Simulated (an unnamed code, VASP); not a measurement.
## Cross-check of Ba2NCl between VASP and the unnamed code

One calculation is typed for both programs; each brings its own data sets and cutoff. How far apart do they land?

Method: plane waves, with VASP 6.6.1 beside it; single point at LDA, in the unnamed code.

### Step 1. Starting point

The structure is trigonal, space group R-3m (No. 166). Conventional cell: a = 4.132 Å, b = 4.132 Å, c = 22.944 Å, α = 90.00°, β = 90.00°, γ = 120.00°. Nearest to Ba lie 3 N at 2.81 Å and 3 Cl at 3.34 Å. Nearest to Cl lie 6 Ba at 3.34 Å. Nearest to N lie 6 Ba at 2.81 Å. Farther neighbours and most contacts between anions are not listed.

Structure file:

```xyz
4
Lattice="2.0661 1.1929 7.6479 -2.0661 1.1929 7.6479 0.0000 -2.3858 7.6479" Properties=species:S:1:pos:R:3 pbc="T T T"
Ba    0.0000    0.0000   17.6333
Ba    0.0000    0.0000    5.3105
Cl    0.0000    0.0000    0.0000
N     0.0000    0.0000   11.4719
```

### Step 2. VASP: single point, LDA

A single point gives forces, pressure and levels at one fixed geometry, so differences don't come from the geometry; what else differs is listed under the comparison.

Lines of VASP's logs that name or quote its potential files are left out.

INCAR

```
SYSTEM = Ba2NCl
PREC = Accurate
ENCUT = 520
EDIFF = 1E-07
NELM = 100
ISMEAR = 0
SIGMA = 0.01
LREAL = .FALSE.
ALGO = Normal
GGA = CA
NBANDS = 22
LORBIT = 11
LWAVE = .FALSE.
LCHARG = .FALSE.
KPAR = 2
```

POSCAR

```
Ba2NCl
1.0
    2.0661315993      1.1928816350      7.6479414800
   -2.0661315993      1.1928816350      7.6479414800
    0.0000000000     -2.3857632701      7.6479414800
Ba Cl N
2 1 1
Direct
    0.7685441800      0.7685441800      0.7685441800
    0.2314558200      0.2314558200      0.2314558200
    0.0000000000      0.0000000000      0.0000000000
    0.5000000000      0.5000000000      0.5000000000
```

KPOINTS

```
Automatic mesh
0
Gamma
5 5 5
0 0 0
```

PAW data sets: Ba_sv_GW, Cl and N (PBE family, release 64).

Started as:

```
mpirun -np 2 vasp_std
```

Numbers of over 12 decimals in the logs are rounded to 6 here.

The log of the run:

```text
[banner, memory and clock lines left out]
running    2 mpi-ranks, on    1 nodes
 distrk:  each k-point on    1 cores,    2 groups
 distr:  one band on    1 cores,    1 groups

 POSCAR found type information on POSCAR BaClN
 POSCAR found :  3 types and       4 ions
|                                                                             |
|               ----> ADVICE to this user running VASP <----                  |
|                                                                             |
|     You enforced a specific xc type in the INCAR file but a different       |
|     [... a line on the potential file left out ...]
|     I HOPE YOU KNOW WHAT YOU ARE DOING!                                     |
|                                                                             |

 LDA part: xc-table for (Slater(with rela. corr.)+CA(PZ))
 , standard interpolation
 POSCAR, INCAR and KPOINTS ok, starting setup
 FFT: planning ... GRIDC
 FFT: planning ... GRID_SOFT
 FFT: planning ... GRID
 WAVECAR not read
 entering main loop
       N       E                     dE             d eps       ncg     rms          rms(c)
DAV:   1     0.385172595610E+03    0.38517E+03   -0.11829E+04   836   0.133E+03
DAV:   2     0.306543760238E+02   -0.35452E+03   -0.34557E+03  1252   0.481E+02
DAV:   3    -0.269280306348E+02   -0.57582E+02   -0.53562E+02  1520   0.192E+02
DAV:   4    -0.303788345270E+02   -0.34508E+01   -0.34239E+01  1376   0.628E+01
DAV:   5    -0.304315341656E+02   -0.52700E-01   -0.52585E-01  1372   0.937E+00    0.117E+01
DAV:   6    -0.245606253897E+02    0.58709E+01   -0.31039E+01   980   0.301E+01    0.645E+00
DAV:   7    -0.245793739933E+02   -0.18749E-01   -0.70683E+00  1356   0.225E+01    0.464E+00
DAV:   8    -0.244468043904E+02    0.13257E+00   -0.38873E-01  1044   0.311E+00    0.220E+00
DAV:   9    -0.243622806930E+02    0.84524E-01   -0.21397E-01  1204   0.295E+00    0.509E-01
DAV:  10    -0.243609345086E+02    0.13462E-02   -0.16277E-02  1280   0.867E-01    0.410E-01
DAV:  11    -0.243608855123E+02    0.48996E-04   -0.65145E-03  1236   0.582E-01    0.149E-01
DAV:  12    -0.243605391144E+02    0.34640E-03   -0.14480E-03  1236   0.295E-01    0.476E-02
DAV:  13    -0.243605338525E+02    0.52619E-05   -0.24540E-04  1248   0.105E-01    0.237E-02
DAV:  14    -0.243605286998E+02    0.51527E-05   -0.36530E-05  1408   0.449E-02    0.120E-02
DAV:  15    -0.243605299750E+02   -0.12752E-05   -0.35893E-06  1278   0.127E-02    0.854E-03
DAV:  16    -0.243605284508E+02    0.15241E-05   -0.34348E-06  1204   0.111E-02    0.130E-03
DAV:  17    -0.243605284952E+02   -0.44383E-07   -0.78147E-07  1172   0.609E-03
   1 F= -.24360528E+02 E0= -.24360528E+02  d E =-.214286E-55
```

OUTCAR, selected parts (step 2):

```text
ion  position               nearest neighbor table
   1  0.769  0.769  0.769-
   2  0.231  0.231  0.231-
   3  0.000  0.000  0.000-
   4  0.500  0.500  0.500-

  LATTYP: Found a trigonal (rhomboedric) cell.
 ALAT       =     8.0114215507
 COS(alpha) =     0.8669769851

 Subroutine GETGRP returns: Found 12 space group operations
 (whereof 12 operations were pure point group operations)

The static configuration has the point symmetry D_3d.

 Found     19 irreducible k-points:

   k-points           NKPTS =     19   k-points in BZ     NKDIM =     19   number of bands    NBANDS=     22

   dimension x,y,z NGX =    60 NGY =   60 NGZ =   60
   dimension x,y,z NGXF=   120 NGYF=  120 NGZF=  120

   ENCUT  =  520.0 eV  38.22 Ry    6.18 a.u.  14.90 14.90 14.90*2*pi/ulx,y,z

   NELECT =      32.0000    total number of electrons

 k-points in reciprocal lattice and weights: Automatic mesh
   0.00000000  0.00000000  0.00000000       0.008
   0.20000000  0.00000000  0.00000000       0.048
   0.40000000 -0.00000000  0.00000000       0.048
   0.20000000  0.20000000  0.00000000       0.048
   0.40000000  0.20000000  0.00000000       0.096
  -0.40000000  0.20000000  0.00000000       0.096
  -0.20000000  0.20000000  0.00000000       0.048
   0.40000000  0.40000000  0.00000000       0.048
  -0.40000000  0.40000000  0.00000000       0.048
[...]
0.40000000  0.40000000  0.40000000       0.016
  -0.40000000  0.40000000  0.40000000       0.048

 average (electrostatic) potential at core
       1 -81.0735       2 -81.0735       3 -92.1207       4 -61.7307

 E-fermi :   4.2725

 k-point     1 :       0.0000    0.0000    0.0000
  band No.  band energies     occupation
    ...
     12       0.4458      2.00000
     13       0.4458      2.00000
     14       3.0845      2.00000
     15       3.6614      2.00000
     16       3.6614      2.00000
     17       5.7739      0.00000
     18       6.8090      0.00000
     19       7.4872      0.00000
     20       7.4872      0.00000
     21       7.7944      0.00000
    ...

 k-point     2 :       0.2000    0.0000    0.0000
  band No.  band energies     occupation
    ...
     12       0.0848      2.00000
     13       0.3819      2.00000
     14       3.3462      2.00000
     15       3.6040      2.00000
     16       3.7662      2.00000
     17       6.3558      0.00000
     18       6.8886      0.00000
     19       7.5026      0.00000
     20       7.9220      0.00000
     21       8.0978      0.00000
    ...

 k-point     3 :       0.4000   -0.0000    0.0000
  band No.  band energies     occupation
    ...
     12      -0.1652      2.00000
     13       0.2748      2.00000
     14       3.3011      2.00000
     15       3.8858      2.00000
     16       4.1124      2.00000
     17       5.8342      0.00000
     18       7.0291      0.00000
     19       7.8853      0.00000
     20       8.4458      0.00000
     21       9.0334      0.00000
    ...

  Total       -2.7649995     -2.7649995     -2.9155517      0.0000000      0.0000000      0.0000000
  in kB      -39.1700843    -39.1700843    -41.3028666      0.0000000      0.0000000      0.0000000
  external PRESSURE =     -39.8810117 kB  Pullay stress =       0.0000000 kB

  energy-cutoff  :      520.00
  volume of cell :      113.10
      direct lattice vectors                 reciprocal lattice vectors
     2.066131599  1.192881635  7.647941480     0.241998138  0.139717690  0.043584713
    -2.066131599  1.192881635  7.647941480    -0.241998138  0.139717690  0.043584713
     0.000000000 -2.385763270  7.647941480     0.000000000 -0.279435380  0.043584713

 POSITION                                       TOTAL-FORCE (eV/Angst)
 -----------------------------------------------------------------------------------
      0.00000     -0.00000     17.63334         0.000000     -0.000000      0.203215
      0.00000     -0.00000      5.31048         0.000000      0.000000     -0.203215
      0.00000      0.00000      0.00000        -0.000000     -0.000000     -0.000000
      0.00000     -0.00000     11.47191         0.000000      0.000000      0.000000
 -----------------------------------------------------------------------------------
    total drift:                                0.000000      0.000000      0.000000

  FREE ENERGIE OF THE ION-ELECTRON SYSTEM (eV)
  ---------------------------------------------------
  free  energy   TOTEN  =       -24.3605284952 eV

  energy  without entropy=      -24.3605284952  energy(sigma->0) =      -24.36052850

 total charge
# of ion       s       p       d       f       tot
--------------------------------------------------
    1        1.883   4.469   0.153   0.016   6.521
    2        1.883   4.469   0.153   0.016   6.521
    3        1.577   3.495   0.000   0.000   5.072
    4        1.240   2.265   0.000   0.000   3.505
--------------------------------------------------
tot          6.583  14.698   0.307   0.032  21.620

[... 3 further parts left out ...]
```

The run ends at a pressure of -3.99 GPa, with forces up to 0.20 eV/Å.

### Step 3. The unnamed code: single point, LDA

The unnamed code runs on its default PAW (the set named soft_2) files.

The same cell, functional (in two slightly different forms), mesh and smearing now go to the unnamed code, which takes its cutoff from its data sets.

input.yaml

```yaml
crystal:
  lattice:
    - [2.0661315993, 1.192881635, 7.64794148]
    - [-2.0661315993, 1.192881635, 7.64794148]
    - [0.0, -2.3857632701, 7.64794148]
  atoms:
    - { symbol: Ba, position: [0.76854418, 0.76854418, 0.76854418] }
    - { symbol: Ba, position: [0.23145582, 0.23145582, 0.23145582] }
    - { symbol: Cl, position: [0.0, 0.0, 0.0] }
    - { symbol: "N", position: [0.5, 0.5, 0.5] }
hamiltonian:
  xc: lda
  pseudopotentials: { kind: paw }
kpoints:
  mp_grid: { grid: [5, 5, 5] }
scf:
  occupations: { method: gaussian, width: 0.01 }
  n_extra_bands: 5
output:
  forces: true
  stress: true
  eigenvalues: true
```

Started as:

```
dft run input.yaml --threads 2 --pin off --max-ram 4608MiB --backend cpu --events-out ev --progress --plain --runs-dir out
```

The log of the run:

```text
basis.fft_grid_basis auto: the FFT boxes are laid along the combinations [[1, 0, -1], [0, 1, -1], [0, 0, 1]] of the cell's own vectors, 4.132, 4.132 and 8.011 Å long. The dense box has 30×30×54 points. Along the cell's own vectors, as sized, it would have 54×54×54, 3.24 times as many. Of the 12 symmetry operations that the crystal satisfies within crystal.symmetry.tolerance (time reversal apart; of a slab, those that [...]
scf.n_extra_bands = 5 over 16 filled bands (N_el = 32.0): the run solves 21 bands
Engine: dft, aarch64-unknown-linux-gnu
Pseudopotentials: kind: paw
Pseudopotential: Ba, paw, valence charge 10, recommended cutoff 420 eV (normal), Ba.paw
Pseudopotential: Cl, paw, valence charge 7, recommended cutoff 420 eV (normal), Cl.paw
Pseudopotential: N, paw, valence charge 5, recommended cutoff 420 eV (normal), N.paw
Functional definition: SPW92
  exchange = slater_x
  correlation = pw_c
Crystal: 4 atoms, lattice volume = 113.097 Å³
Basis set: ecut = 420 eV, 2197 PW (Γ), FFT grids on a1−a3, a2−a3, a3
Bands: 21, of which v1, the nominal top of the filled ones, is band 16 counted from 1 (15 counted from 0)
Symmetry: 12 space group operations
Space group: R-3m (ITA 166), of the structure as read, at distance tolerance 4.8e-5 Å
k-points: 19 of 125
Non-local potential: Ba, projectors of the file, l = 0: 3, l = 1: 2, l = 2: 2, l = 3: 2
Non-local potential: Cl, projectors of the file, l = 0: 2, l = 1: 2, l = 2: 2
Non-local potential: N, projectors of the file, l = 0: 2, l = 1: 2, l = 2: 1
PAW form: soft (Blöchl's): semilocal exchange-correlation on the pseudo side does not see the compensation charge
PAW frozen core: Ba, regenerated for the run's functional, and the local potential with it (the file was generated under x = pbe(κ = 0.804, μ = 0.219515), c = pbe(β = 0.066725))
PAW frozen core: Cl, regenerated for the run's functional, and the local potential with it (the file was generated under x = pbe(κ = 0.804, μ = 0.219515), c = pbe(β = 0.066725))
PAW frozen core: N, regenerated for the run's functional, and the local potential with it (the file was generated under x = pbe(κ = 0.804, μ = 0.219515), c = pbe(β = 0.066725))
PAW one-centre angular grid: Ba, 194 points (default); XC on 64 Gauss nodes
PAW one-centre angular grid: Cl, 110 points (default); XC on 64 Gauss nodes
PAW one-centre angular grid: N, 110 points (default); XC on 64 Gauss nodes
Initial density: superposition of atomic densities (neutral atoms: chi_scale 0, normalization atom), corrected by the library's trained network
Initial wavefunctions: pseudopotential atomic-orbital guess
Functional: x = slater, c = lda
SCF iter   1: F=—  HF=-12982.742432 eV  |F-HF|=—  |Δ(HF+E_count)|=         —  Δρ=8.08e-3  dr2=1.10e-1  ethr=1.77e-3  ⟨swp⟩=8.1  Hψ=2359  notcnv=0
preconditioner: auto → Resta (q_TF=auto, 2.211 Å⁻¹)  ε∞=3.6  [insulator: Δε(μ)=0.994 eV  Ē_g=11.389 eV  σ=0.010 eV  W_gap=1.00  n_scr=22 (ndim 8)  ℏωp=18.5 eV  f_vac=0.016  D(μ)=0.00/eV (n_scr^D=0)  ε∞_Penn≈3.6]
SCF iter   2: F=—  HF=-12982.728942 eV  |F-HF|=—  |Δ(HF+E_count)|=   1.35e-2  Δρ=6.16e-3  dr2=4.45e-2  ethr=3.45e-4  ⟨swp⟩=2.6  Hψ=781  notcnv=0  defer=19
SCF iter   3: F=—  HF=-12982.721713 eV  |F-HF|=—  |Δ(HF+E_count)|=   7.23e-3  Δρ=1.99e-3  dr2=4.62e-3  ethr=1.39e-4  ⟨swp⟩=2.2  Hψ=585  notcnv=0  defer=19
SCF iter   4: F=—  HF=-12982.720870 eV  |F-HF|=—  |Δ(HF+E_count)|=   8.43e-4  Δρ=4.54e-4  dr2=2.16e-4  ethr=1.44e-5  ⟨swp⟩=2.1  Hψ=564  notcnv=0  defer=19
SCF iter   5: F=—  HF=-12982.720871 eV  |F-HF|=—  |Δ(HF+E_count)|=   1.52e-6  Δρ=1.13e-4  dr2=2.36e-5  ethr=6.74e-7  ⟨swp⟩=1.4  Hψ=415  notcnv=0  defer=19
SCF iter   6: F=—  HF=-12982.720879 eV  |F-HF|=—  |Δ(HF+E_count)|=   7.49e-6  Δρ=3.29e-5  dr2=1.90e-6  ethr=7.36e-8  ⟨swp⟩=2.0  Hψ=443  notcnv=0  defer=19
SCF iter   7: F=—  HF=-12982.720879 eV  |F-HF|=—  |Δ(HF+E_count)|=   6.94e-7  Δρ=8.13e-6  dr2=1.30e-7  ethr=5.93e-9  ⟨swp⟩=2.9  Hψ=714  notcnv=0  defer=19
SCF iter   8: F=-12982.720879 eV  HF=-12982.720879 eV  |F-HF|=8.00e-11  |Δ(HF+E_count)|=   7.87e-9  Δρ=9.75e-7  dr2=1.68e-9  ethr=3.13e-10  ⟨swp⟩=9.1  Hψ=1945  notcnv=0
SCF 1 converged in 8 iterations: F = -12982.720879 eV  dr2 = 1.68e-9
  greatest PAW one-centre occupation: 0.956 electrons in one spin orbital (limit 2), on the Ba atom at site 1 (counted from 0), in its partial waves of l = 0
SCF converged after 8 iterations
Free energy (F): -12982.720879 eV
Harris-Foulkes:  -12982.720879 eV  (|F-HF|=8.00e-11)
Internal energy: -12982.720879 eV  (E = F + TS)
E sigma→0 (E₀):  -12982.720879 eV
Fermi energy:    7.946842 eV
--- Per-component energies (eV) ---
  E_band       = -96.223765
  E_kinetic    = 625.152448
  E_local      = -1024.371582  (includes V_loc(G=0)·N_el)
  E_nonlocal   = 197.462567
  E_hartree    = 334.827795
  E_xc         = -499.600540
  E_vxc        = -469.746988  (∫ρ·V_xc dr)
  E_paw        = -10857.745913  (= ΣΔE_a)
  E_vpaw       = -94.376024  (= ΣTr[D̂ρ^β])
  E_aug_tail   = 0.000180  (compensation charges beyond the density's cutoff)
  E_ewald      = -1759.281403
  E_core_change = 0.835567  (= ΣΔE_core)
  E_smearing   = -0.000000  (= −TS)
  E_closure    = -0.000000  (closes the sum)
  Σ components = -12982.720879   (vs F -12982.720879, Δ=0.00e0)
--- Forces (eV/Å), atoms counted from 1 ---
  atom   1  Ba     0.00000000    -0.00000000     0.21265135
  atom   2  Ba     0.00000000     0.00000000    -0.21265135
  atom   3  Cl    -0.00000000     0.00000000     0.00000000
  atom   4  N      0.00000000     0.00000000    -0.00000000
  max |Σ_I F_I| component: 2.78e-17 eV/Å
--- Stress (GPa, compression-positive) ---
       -3.947348       0.000000       0.000000
        0.000000      -3.947348       0.000000
        0.000000       0.000000      -4.188828
  P = ⅓ Tr σ = -4.0278 GPa (-40.278 kbar)
--- Band table (eV; the first three rows and the last of 19) ---
  k-point 0: bands = [... 12 lower, 3.6556, 6.2945, 6.8761, 6.8761, 8.9655, 10.0183, 10.7054, 10.7054, ... 1 higher]
  k-point 1: bands = [... 12 lower, 3.5916, 6.5560, 6.8121, 6.9798, 9.5748, 10.0857, 10.7110, 11.1373, ... 1 higher]
  k-point 2: bands = [... 12 lower, 3.4844, 6.5079, 7.0982, 7.3196, 9.0567, 10.2367, 11.0866, 11.6520, ... 1 higher]
  k-point 18: bands = [... 12 lower, 3.5847, 6.5166, 6.9459, 6.9831, 9.2715, 10.3890, 10.5789, 11.2610, ... 1 higher]
```

Elapsed: 2.9 s, on 2 threads of Arm Neoverse N1, shared host; peak memory 0.36 GiB; 5.4 s of CPU time.

In the SCF lines HF is the Harris–Foulkes energy and dr2 the Hartree energy of the density residual, in eV; the loop may stop once dr2 is under the threshold and the program's other checks hold. Hψ counts applications of the Hamiltonian.

The run ends at a pressure of -4.03 GPa, with forces up to 0.21 eV/Å.

### Step 4. Side by side

Known differences besides the PAW data sets themselves: the two LDA forms differ slightly; the cutoff is 420 eV in the unnamed code and 520 eV in VASP; the unnamed code makes its cores anew for this functional, VASP keeps those of its PBE data sets. Total energies have different zeros and are not compared.

Compared:

| quantity | unnamed code | VASP | difference |
| --- | --- | --- | --- |
| gap on the k mesh (eV) | 1.153 | 1.141 | +0.012 |

Forces (eV/Å; atoms numbered as in POSCAR):

| atom | unnamed code x, y, z | VASP x, y, z |
| --- | --- | --- |
| Ba1 | 0.000, 0.000, 0.213 | 0.000, 0.000, 0.203 |
| Ba2 | 0.000, 0.000, -0.213 | 0.000, 0.000, -0.203 |
| Cl3 | 0.000, 0.000, 0.000 | 0.000, 0.000, 0.000 |
| N4 | 0.000, 0.000, 0.000 | 0.000, 0.000, 0.000 |

The forces differ by 3.9 meV/Å r.m.s., which is 4.6 % of the r.m.s. force of 0.08 eV/Å (both taken over all components).

### Step 5. Outcome

| Quantity | Value |
| --- | --- |
| r.m.s. force difference (single point, LDA) | 3.9 meV/Å |

What this shows: The r.m.s. force difference is 3.9 meV/Å (single point, LDA), within the 12 meV/Å picked in this series as the mark of a large difference. Differences of this kind measure data sets and numerical settings, not the functional's error against experiment.

[Lines on the potential files, build, host, timing and source positions are cut from VASP's logs without a mark.]

[Logs are printed without paths, hosts, clocks, repeated set-up lines and the standing remarks that a program may print on its own settings, such as how far it seeks lower states.]

[Hosts, paths, dates, database ids (printed as entryN), source tags and the programs' standing remarks are cut or masked in the printed files.]
